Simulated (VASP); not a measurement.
# NaWO3 (Pm-3m) in VASP: a series of runs, part 3 of 3

VASP 6.6.1. The steps go on from the part before.

**6. Single point, PBEsol, collinear spin, zero start**

This run uses another cell than the first one, of 11.41 Å³/atom.

The input, INCAR:

```
SYSTEM = NaWO3
PREC = Accurate ; ENCUT = 970
EDIFF = 1E-6 ; ISMEAR = 0
SIGMA = 0.1 ; LREAL = .FALSE.
LASPH = .TRUE. ; NELM = 200
ALGO = Normal ; ISIF = 2
LWAVE = .FALSE. ; LCHARG = .FALSE.
ISPIN = 2 ; MAGMOM = 0 0 0 0 0
LORBIT = 11 ; LMAXMIX = 4
GGA = PS ; NBANDS = 32
GGA_COMPAT = .FALSE.
```

The input, KPOINTS:

```
regular mesh
0
G
  6 6 6
  0 0 0
```

The input, POSCAR:

```
NaWO3
1.0
    3.8500000000      0.0000000000      0.0000000000
    0.0000000000      3.8500000000      0.0000000000
    0.0000000000      0.0000000000      3.8500000000
Na W O
1 1 3
Direct
    0.0000000000      0.0000000000      0.0000000000
    0.5000000000      0.5000000000      0.5000000000
    0.5000000000      0.5000000000      0.0000000000
    0.0000000000      0.5000000000      0.5000000000
    0.5000000000      0.0000000000      0.5000000000
```

Potentials or basis: VASP PAW PBE potentials, release 64 (Na_sv, W_sv, O).

Command:

```bash
$ cat potpaw_PBE.64/Na_sv/POTCAR potpaw_PBE.64/W_sv/POTCAR potpaw_PBE.64/O/POTCAR > POTCAR
$ mpirun -np 1 vasp_std > vasp.out
```

OUTCAR:

```text
SYSTEM = NaWO3
   PREC = Accurate
   ENCUT = 970
   EDIFF = 1E-6
   ISMEAR = 0
   LREAL = .FALSE.
   LASPH = .TRUE.
   NELM = 200
   ISIF = 2
   ISPIN = 2
   LORBIT = 11
   GGA = PS

 ion  position               nearest neighbor table
   1  0.000  0.000  0.000-
   2  0.500  0.500  0.500-   3 1.93   4 1.93   5 1.93   3 1.93   5 1.93   4 1.93
   3  0.500  0.500  0.000-   2 1.93   2 1.93
   4  0.000  0.500  0.500-   2 1.93   2 1.93
   5  0.500  0.000  0.500-   2 1.93   2 1.93
[... 1629 lines left out ...]
     3.850000000  0.000000000  0.000000000     0.259740260  0.000000000  0.000000000
     0.000000000  3.850000000  0.000000000     0.000000000  0.259740260  0.000000000
     0.000000000  0.000000000  3.850000000     0.000000000  0.000000000  0.259740260

 POSITION                                       TOTAL-FORCE (eV/Angst)
 -----------------------------------------------------------------------------------
      0.00000      0.00000      0.00000         0.000000      0.000000      0.000000
      1.92500      1.92500      1.92500         0.000000      0.000000      0.000000
      1.92500      1.92500      0.00000         0.000000      0.000000      0.000000
      0.00000      1.92500      1.92500         0.000000      0.000000      0.000000
      1.92500      0.00000      1.92500         0.000000      0.000000      0.000000
 -----------------------------------------------------------------------------------
    total drift:                               -0.000000     -0.000000     -0.000000

  FREE ENERGIE OF THE ION-ELECTRON SYSTEM (eV)
  ---------------------------------------------------
  free  energy   TOTEN  =       -41.6172482537 eV

  energy  without entropy=      -41.6077991855  energy(sigma->0) =      -41.61252372

 total charge

# of ion       s       p       d       tot
------------------------------------------
    1        1.933   5.603   0.000   7.536
    2        2.369   6.526   3.214  12.108
    3        1.554   3.519   0.000   5.073
    4        1.554   3.519   0.000   5.073
    5        1.554   3.519   0.000   5.073
--------------------------------------------------
tot          8.964  22.685   3.214  34.862

 magnetization (x)

# of ion       s       p       d       tot
------------------------------------------
    1       -0.000   0.000   0.000  -0.000
    2       -0.000  -0.000   0.000   0.000
    3        0.000   0.000   0.000   0.000
    4        0.000   0.000   0.000   0.000
    5        0.000   0.000   0.000   0.000
--------------------------------------------------
tot          0.000   0.000   0.000   0.000
```

OSZICAR:

```text
N       E                     dE             d eps       ncg     rms          rms(c)
DAV:   1     0.596577926047E+03    0.59658E+03   -0.32443E+04  2560   0.215E+03
DAV:   2    -0.757684731526E+01   -0.60415E+03   -0.57380E+03  2832   0.565E+02
DAV:   3    -0.473061021010E+02   -0.39729E+02   -0.39281E+02  3136   0.142E+02
DAV:   4    -0.482839540743E+02   -0.97785E+00   -0.97609E+00  3712   0.211E+01
DAV:   5    -0.482967450723E+02   -0.12791E-01   -0.12791E-01  3120   0.196E+00    0.478E+01
DAV:   6    -0.418654244299E+02    0.64313E+01   -0.18726E+01  2720   0.342E+01    0.139E+01
DAV:   7    -0.416942563968E+02    0.17117E+00   -0.13279E+00  2816   0.802E+00    0.122E+01
DAV:   8    -0.416411613166E+02    0.53095E-01   -0.27098E-01  2888   0.435E+00    0.546E+00
DAV:   9    -0.416199558273E+02    0.21205E-01   -0.24981E-02  2928   0.128E+00    0.141E+00
DAV:  10    -0.416172217440E+02    0.27341E-02   -0.11488E-02  2992   0.752E-01    0.117E-01
DAV:  11    -0.416172385959E+02   -0.16852E-04   -0.68469E-04  3464   0.157E-01    0.468E-02
DAV:  12    -0.416172520362E+02   -0.13440E-04   -0.33130E-05  2784   0.466E-02    0.830E-02
DAV:  13    -0.416172482156E+02    0.38206E-05   -0.79980E-06  3192   0.227E-02    0.191E-02
DAV:  14    -0.416172482537E+02   -0.38071E-07   -0.84775E-07  1808   0.682E-03
   1 F= -.41617248E+02 E0= -.41612524E+02  d E =-.944907E-02  mag=     0.0000
```

stdout:

```text
POSCAR found type information on POSCAR NaW O
 POSCAR found :  3 types and       5 ions
 scaLAPACK will be used
 -----------------------------------------------------------------------------
|                                                                             |
|                                                                             |
|     You enforced a specific xc type in the INCAR file but a different       |
|     I HOPE YOU KNOW WHAT YOU ARE DOING!                                     |
|                                                                             |
 -----------------------------------------------------------------------------

 LDA part: xc-table for (Slater+PW92), standard interpolation
 POSCAR, INCAR and KPOINTS ok, starting setup
 FFT: planning ... GRIDC
 FFT: planning ... GRID_SOFT
 FFT: planning ... GRID
 WAVECAR not read
 entering main loop
```

Run time: 2.2 min. Hardware: 1 thread of Intel Xeon Platinum 8375C at 2.90GHz (Ice Lake), shared host; peak memory 0.36 GiB.

Results:

- Free energy: -41.6172 eV
- Pressure: 6.0 GPa
- Net moment: 0.00 μB per cell
- Valence electrons inside the program's atomic spheres: Na 7.54; W 12.11; O 5.07

Levels at points of the mesh, in eV from the Fermi level:
Spin up:
```csv
k point,band 16,band 17,band 18,band 19,band 20,band 21,band 22,band 23,band 24,band 25
"(0.00, 0.00, 0.00)",-4.12,-4.12,-3.78,-3.78,-3.78,-1.51,-1.51,-1.51,2.28,3.50
"(0.50, 0.00, 0.00)",-5.48,-5.48,-4.53,-3.87,-3.87,-1.42,1.76,1.76,3.52,5.15
"(0.50, 0.50, 0.00)",-6.21,-4.99,-4.99,-4.82,-2.92,1.80,1.80,3.15,4.76,6.84
"(0.50, 0.50, 0.50)",-8.18,-8.18,-2.90,-2.90,-2.90,3.19,3.19,3.19,4.86,9.20
```
Spin down:
| k point | band 17 | band 18 | band 19 | band 20 | band 21 | band 22 | band 23 | band 24 |
| --- | --- | --- | --- | --- | --- | --- | --- | --- |
| (0.00, 0.00, 0.00) | -4.12 | -3.78 | -3.78 | -3.78 | -1.51 | -1.51 | -1.51 | 2.28 |
| (0.50, 0.00, 0.00) | -5.48 | -4.53 | -3.87 | -3.87 | -1.42 | 1.76 | 1.76 | 3.52 |
| (0.50, 0.50, 0.00) | -4.99 | -4.99 | -4.81 | -2.92 | 1.80 | 1.80 | 3.15 | 4.76 |
| (0.50, 0.50, 0.50) | -8.18 | -2.90 | -2.90 | -2.90 | 3.19 | 3.19 | 3.19 | 4.86 |

Caveat: the cell stands under pressure; no moment was typed at the start, so none could form; the PAW data sets were made with another functional, which shifts forces and pressure a little; spin-orbit coupling is left out, which moves the levels of the heavy elements.

**7. Overview**

| spin | cell | k mesh | gap on the mesh (eV) | pressure (GPa) |
| --- | --- | --- | --- | --- |
| off | a = 3.796 Å, 5 atoms | 10 × 10 × 10 | none | 17.7 |
| off | a = 3.850 Å, 5 atoms | 6 × 6 × 6 | none | 6.0 |
| off | a = 3.836 Å, 5 atoms | 10 × 10 × 10 | none | 8.8 |
| off | a = 3.875 Å, 5 atoms | 10 × 10 × 10 | none | 1.3 |
| collinear, zero start | a = 3.850 Å, 5 atoms | 6 × 6 × 6 | none | 6.0 |

Alike in all rows: task single point; level PBEsol; potentials or basis VASP PAW PBE potentials, release 64 (Na_sv, W_sv, O); cutoff (eV) 970; smearing gaussian 0.1 eV.

Caveats: the PAW data sets were made with another functional, which shifts forces and pressure a little; spin-orbit coupling is left out, which moves the levels of the heavy elements; the cell stands under pressure (at least some runs); an odd number of electrons without spin polarisation forces a metal (at least some runs); a magnetic or distorted state may lie lower (at least some runs); no moment was typed at the start, so none could form (at least some runs).

Total energies depend on the potentials used, so only differences within one code and one set of settings carry meaning.
